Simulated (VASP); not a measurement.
# BeAu (P2_13) in VASP: single point with PBEsol

Aim: the single point of BeAu with PBEsol.

All numbers are computed with VASP 6.6.1; they aren't measurements. Logs are shortened: lines on timing, memory, paths and dates and some standing lists are left out, and cuts for length are marked.

## 1. The cell of the first run

Symmetry: P2_13, No. 198, cubic system. The conventional cell has a = 4.659 Å, b = 4.659 Å, c = 4.659 Å, α = 90.00°, β = 90.00°, γ = 90.00°. Be (site symmetry 3) has 7 Au at 2.48 to 2.50 Å and 6 Be at 2.88 Å within 3.3 Å. Au (site symmetry 3) has 7 Be at 2.48 to 2.50 Å and 6 Au at 2.88 Å within 3.3 Å.

## 2. Single point, PBEsol

Input file INCAR:

```
ALGO     = Normal         # electronic algorithm
EDIFF    = 1E-6           # SCF threshold, eV
ENCUT    = 600            # plane-wave cutoff, eV
GGA      = PS             # functional
GGA_COMPAT= F            
ISIF     = 2              # what is computed and relaxed
ISMEAR   = 0              # smearing method
LASPH    = T              # aspherical terms in the spheres
LCHARG   = F              # write CHGCAR
LREAL    = F              # projectors in reciprocal space
LWAVE    = F              # write WAVECAR
NBANDS   = 36             # bands
NELM     = 120            # most SCF steps
PREC     = Accurate       # precision mode
SIGMA    = 0.1            # smearing width, eV
```

Input file KPOINTS:

```
k-points
0
Gamma
  8 8 8
```

Input file POSCAR:

```
BeAu
1.0
    4.6586652300      0.0000000000      0.0000000000
    0.0000000000      4.6586652300      0.0000000000
    0.0000000000      0.0000000000      4.6586652300
Be Au
4 4
Direct
    0.8457780303      0.8457780303      0.8457780303
    0.6542219697      0.1542219697      0.3457780303
    0.3457780303      0.6542219697      0.1542219697
    0.1542219697      0.3457780303      0.6542219697
    0.1528828271      0.1528828271      0.1528828271
    0.3471171729      0.8471171729      0.6528828271
    0.6528828271      0.3471171729      0.8471171729
    0.8471171729      0.6528828271      0.3471171729
```

Potentials or basis: VASP PAW PBE potentials, release 64 (Be, Au).

Launch:

```
cat potpaw_PBE.64/Be/POTCAR potpaw_PBE.64/Au/POTCAR > POTCAR
mpirun -np 1 vasp_std > vasp.out
```

OUTCAR:

```text
EDIFF = 1E-6
   ENCUT = 600
   GGA = PS
   ISIF = 2
   ISMEAR = 0
   LASPH = T
   LREAL = F
   NELM = 120
   PREC = Accurate

 ion  position               nearest neighbor table
   1  0.846  0.846  0.846-   5 2.48   6 2.49   7 2.49   8 2.49   7 2.50   8 2.50   6 2.50
   2  0.654  0.154  0.346-   6 2.48   5 2.49   7 2.49   8 2.49   8 2.50   5 2.50   7 2.50
   3  0.346  0.654  0.154-   7 2.48   5 2.49   8 2.49   6 2.49   6 2.50   5 2.50   8 2.50
   4  0.154  0.346  0.654-   8 2.48   5 2.49   6 2.49   7 2.49   7 2.50   5 2.50   6 2.50
   5  0.153  0.153  0.153-   1 2.48   2 2.49   3 2.49   4 2.49   3 2.50   4 2.50   2 2.50   6 2.88
                             7 2.88   8 2.88   6 2.88   8 2.88   7 2.88
   6  0.347  0.847  0.653-   2 2.48   1 2.49   4 2.49   3 2.49   3 2.50   1 2.50   4 2.50   8 2.88
                             5 2.88   5 2.88   7 2.88   7 2.88   8 2.88
   7  0.653  0.347  0.847-   3 2.48   1 2.49   2 2.49   4 2.49   4 2.50   1 2.50   2 2.50   8 2.88
                             5 2.88   8 2.88   6 2.88   6 2.88   5 2.88
   8  0.847  0.653  0.347-   4 2.48   1 2.49   3 2.49   2 2.49   2 2.50   1 2.50   3 2.50   7 2.88
                             5 2.88   7 2.88   5 2.88   6 2.88   6 2.88

  LATTYP: Found a simple cubic cell.
 ALAT       =     4.6586652300

  Lattice vectors:

 A1 = (   4.6586652300,   0.0000000000,   0.0000000000)
 A2 = (   0.0000000000,   4.6586652300,   0.0000000000)
 A3 = (   0.0000000000,   0.0000000000,   4.6586652300)

Analysis of symmetry for initial positions (statically):
=====================================================================
 Subroutine PRICEL returns:
 Original cell was already a primitive cell.

 Routine SETGRP: Setting up the symmetry group for a
 simple cubic supercell.

 Subroutine GETGRP returns: Found 12 space group operations
 (whereof  3 operations were pure point group operations)
 out of a pool of 48 trial point group operations.

The static configuration has the point symmetry C_3 .
 The point group associated with its full space group is T   .

Analysis of symmetry for dynamics (positions and initial velocities):
=====================================================================
 Subroutine PRICEL returns:
 Original cell was already a primitive cell.

 Routine SETGRP: Setting up the symmetry group for a
 simple cubic supercell.

 Subroutine GETGRP returns: Found 12 space group operations
 (whereof  3 operations were pure point group operations)
 out of a pool of 48 trial point group operations.

The dynamic configuration has the point symmetry C_3 .
 The point group associated with its full space group is T   .

 Subroutine INISYM returns: Found 12 space group operations
 (whereof  3 operations are pure point group operations),
 and found     1 'primitive' translations

----------------------------------------------------------------------------------------

                                     Primitive cell

  volume of cell :     101.1078

  direct lattice vectors                    reciprocal lattice vectors
     4.658665230  0.000000000  0.000000000     0.214653758  0.000000000  0.000000000
     0.000000000  4.658665230  0.000000000     0.000000000  0.214653758  0.000000000
     0.000000000  0.000000000  4.658665230     0.000000000  0.000000000  0.214653758

  length of vectors
     4.658665230  4.658665230  4.658665230     0.214653758  0.214653758  0.214653758

  position of ions in fractional coordinates (direct lattice)
     0.845778030  0.845778030  0.845778030
     0.654221970  0.154221970  0.345778030
     0.345778030  0.654221970  0.154221970
     0.154221970  0.345778030  0.654221970
     0.152882827  0.152882827  0.152882827
     0.347117173  0.847117173  0.652882827
     0.652882827  0.347117173  0.847117173
     0.847117173  0.652882827  0.347117173

  ion indices of the primitive-cell ions
   primitive index   ion index
                 1           1
                 2           2
                 3           3
                 4           4
                 5           5
                 6           6
                 7           7
                 8           8

----------------------------------------------------------------------------------------

 KPOINTS: k-points

Automatic generation of k-mesh.
 Grid dimensions read from file:
 generate k-points for:    8    8    8

 Generating k-lattice:

  Cartesian coordinates                     Fractional coordinates (reciprocal lattice)
     0.026831720  0.000000000  0.000000000     0.125000000  0.000000000  0.000000000
     0.000000000  0.026831720  0.000000000     0.000000000  0.125000000  0.000000000
     0.000000000  0.000000000  0.026831720     0.000000000  0.000000000  0.125000000

  Length of vectors
     0.026831720  0.026831720  0.026831720

  Shift w.r.t. Gamma in fractional coordinates (k-lattice)
     0.000000000  0.000000000  0.000000000

 Subroutine IBZKPT returns following result:
 ===========================================

 Found     45 irreducible k-points:

 Following reciprocal coordinates:
            Coordinates               Weight
  0.000000  0.000000  0.000000      1.000000
  0.125000  0.000000  0.000000      6.000000
  0.250000  0.000000  0.000000      6.000000
  0.375000  0.000000  0.000000      6.000000
  0.500000  0.000000  0.000000      3.000000
  0.125000  0.125000  0.000000     12.000000
[... 16 lines left out ...]
  0.250000  0.125000  0.125000     24.000000
  0.375000  0.125000  0.125000     24.000000
 [... further k-points ...]
   k-points           NKPTS =     45   k-points in BZ     NKDIM =     45   number of bands    NBANDS=     36
   number of dos      NEDOS =    301   number of ions     NIONS =      8
   total plane-waves  NPLWV =  64000
   dimension x,y,z NGX =    40 NGY =   40 NGZ =   40
   dimension x,y,z NGXF=    80 NGYF=   80 NGZF=   80
   ions per type =               4   4
   NGX,Y,Z   is equivalent  to a cutoff of  14.27, 14.27, 14.27 a.u.
   NGXF,Y,Z  is equivalent  to a cutoff of  28.55, 28.55, 28.55 a.u.
 SYSTEM =  unknown system
   PREC   = accura    normal or accurate (medium, high low for compatibility)
   ISTART =      0    job   : 0-new  1-cont  2-samecut
   ICHARG =      2    charge: 1-file 2-atom 10-const
   ISPIN  =      1    spin polarized calculation?
   LNONCOLLINEAR =      F non collinear calculations
   LSORBIT =      F    spin-orbit coupling
   LASPH  =      T    aspherical Exc in radial PAW
   ENCUT  =  600.0 eV  44.10 Ry    6.64 a.u.   9.30  9.30  9.30*2*pi/ulx,y,z
   NELM   =    120;   NELMIN=  2; NELMDL= -5     # of ELM steps
   EDIFF  = 0.1E-05   stopping-criterion for ELM
   LREAL  =      F    real-space projection
   EDIFFG = 0.1E-04   stopping-criterion for IOM
   NSW    =      0    number of steps for IOM
   IBRION =     -1    ionic relax: 0-MD 1-quasi-New 2-CG
   NFREE  =      0    steps in history (QN), initial steepest desc. (CG)
   ISIF   =      2    stress and relaxation
   ISYM   =      2    0-nonsym 1-usesym 2-fastsym
   POTIM  = 0.5000    time-step for ionic-motion
   TEBEG  =    0.0;   TEEND  =   0.0 temperature during run
   PSTRESS=    0.0 pullay stress
   NELECT =      52.0000    total number of electrons
   NUPDOWN=      -1.0000    fix difference up-down
   EMIN   =  10.00;   EMAX   =-10.00  energy-range for DOS
   EFERMI =   0.00;   METHOD = LEGACY
   ISMEAR =     0;   SIGMA  =   0.10  broadening in eV -4-tet -1-fermi 0-gaus
   EFERMI_NEDOS =   21; number of points for ismear=-14 and -15
   IALGO  =     38    algorithm
   IMIX   =      4    mixing-type and parameters
     AMIX     =   0.40;   BMIX     =  1.00
     AMIX_MAG =   1.60;   BMIX_MAG =  1.00
  volume/ion in A,a.u.               =      12.64        85.29
  Fermi-wavevector in a.u.,A,eV,Ry     =   1.311639  2.478639 23.407433  1.720398
  Thomas-Fermi vector in A             =   2.442087
   LORBIT       =      0    0 simple, 1 ext, 2 COOP (PROOUT), +10 PAW based schemes
   GGA     = PS    functional components
   LHFCALC =     F    Hartree Fock is set to
   AEXX    =    0.0000 exact exchange contribution
   IVDW    =     0    specifies the selected vdW correction
   LEPSILON=     F    determine dielectric tensor
   LRPA    =     F    only Hartree local field effects (RPA)
 non-spin polarized calculation
 Gauss-broadening in eV      SIGMA  =   0.10
  energy-cutoff  :      600.00
  volume of cell :      101.11
 maximum number of plane-waves:      3415
 NGX is ok and might be reduce to    40
   NGX = 19   NGY = 19   NGZ = 19

 number of electron      52.0000000 magnetization

 Free energy of the ion-electron system (eV)
  ---------------------------------------------------
  ext. energy  EPLUGINS =         0.00000000
  ---------------------------------------------------
  free energy    TOTEN  =       -33.35075003 eV

  energy without entropy =      -33.34241121  energy(sigma->0) =      -33.34658062

 E-fermi :   9.0063     XC(G=0): -12.0946

 val. band max:        8.9928949930   @ k =   0.1250   0.1250   0.0000
 cond. band min:       9.0354766715   @ k =   0.3750   0.3750   0.2500
 fundamental gap:      0.0425816785
 Fermi energy:         9.0062511522

 k-point     1 :       0.0000    0.0000    0.0000
  band No.  band energies     occupation
      1      -1.8829      2.00000
      2       1.6028      2.00000
      3       1.6028      2.00000
      4       1.6028      2.00000
      5       2.3266      2.00000
      6       2.3266      2.00000
[... 28 lines left out ...]
     35      14.4780      0.00000
     36      15.2526      0.00000

 k-point     2 :       0.1250    0.0000    0.0000
  band No.  band energies     occupation
      1      -1.7656      2.00000
      2       1.5200      2.00000
      3       1.6037      2.00000
      4       1.6105      2.00000
      5       2.2462      2.00000
      6       2.2752      2.00000
[... 28 lines left out ...]
     35      14.8542      0.00000
     36      15.3172      0.00000
[... 817 lines left out ...]
     35      15.1095      0.00000
     36      15.5728      0.00000

 k-point    24 :       0.3750    0.1250    0.1250
  band No.  band energies     occupation
      1      -0.6662      2.00000
      2       0.7383      2.00000
      3       1.5255      2.00000
      4       1.6015      2.00000
      5       2.0230      2.00000
      6       2.1751      2.00000
[... 28 lines left out ...]
     35      15.1688      0.00000
     36      16.2700      0.00000

 [... further k-points ...]

------------------------ aborting loop because EDIFF is reached ----------------------------------------

  FORCE on cell =-STRESS in cart. coord.  units (eV):
  Direction    XX          YY          ZZ          XY          YZ          ZX
  --------------------------------------------------------------------------------------
  -------------------------------------------------------------------------------------
  Total       -0.0807934     -0.0807934     -0.0807934      0.0000000      0.0000000      0.0000000
  in kB       -1.2802713     -1.2802713     -1.2802713      0.0000000      0.0000000      0.0000000
  external PRESSURE =      -1.2802713 kB  Pullay stress =       0.0000000 kB

 VOLUME and BASIS-vectors are now :
 -----------------------------------------------------------------------------
  energy-cutoff  :      600.00
  volume of cell :      101.11
      direct lattice vectors                 reciprocal lattice vectors
     4.658665230  0.000000000  0.000000000     0.214653758  0.000000000  0.000000000
     0.000000000  4.658665230  0.000000000     0.000000000  0.214653758  0.000000000
     0.000000000  0.000000000  4.658665230     0.000000000  0.000000000  0.214653758

 POSITION                                       TOTAL-FORCE (eV/Angst)
 -----------------------------------------------------------------------------------
      3.94020      3.94020      3.94020         0.000642      0.000642      0.000642
      3.04780      0.71847      1.61086        -0.000642     -0.000642      0.000642
      1.61086      3.04780      0.71847         0.000642     -0.000642     -0.000642
      0.71847      1.61086      3.04780        -0.000642      0.000642     -0.000642
      0.71223      0.71223      0.71223         0.002436      0.002436      0.002436
      1.61710      3.94644      3.04156        -0.002436     -0.002436      0.002436
      3.04156      1.61710      3.94644         0.002436     -0.002436     -0.002436
      3.94644      3.04156      1.61710        -0.002436      0.002436     -0.002436
 -----------------------------------------------------------------------------------
    total drift:                                0.000000      0.000000      0.000000

  FREE ENERGIE OF THE ION-ELECTRON SYSTEM (eV)
  ---------------------------------------------------
  free  energy   TOTEN  =       -33.3507500292 eV

  energy  without entropy=      -33.3424112075  energy(sigma->0) =      -33.34658062
```

Wall time 3.1 min (1 thread of Intel Xeon (Emerald Rapids), shared host); peak memory 0.34 GiB.

Results:

```
Free energy            : -33.3508 eV
Pressure               : -0.1 GPa
Largest force          : 0.004 eV/Å
Band gap on the k mesh : zero (bands 26 and 27 overlap by 1.99 eV)
```

Forces in eV/Å, atoms in the order of the input:
```
Be   0.001  0.001  0.001
Be  -0.001 -0.001  0.001
Be   0.001 -0.001 -0.001
Be  -0.001  0.001 -0.001
Au   0.002  0.002  0.002
Au  -0.002 -0.002  0.002
Au   0.002 -0.002 -0.002
Au  -0.002  0.002 -0.002
```

Caveat: the PAW data sets were made with another functional, which shifts forces and pressure a little; spin-orbit coupling is left out, which moves the levels of the heavy elements.

The gap in the log of VASP goes by the Fermi energy; the results here count the filled bands.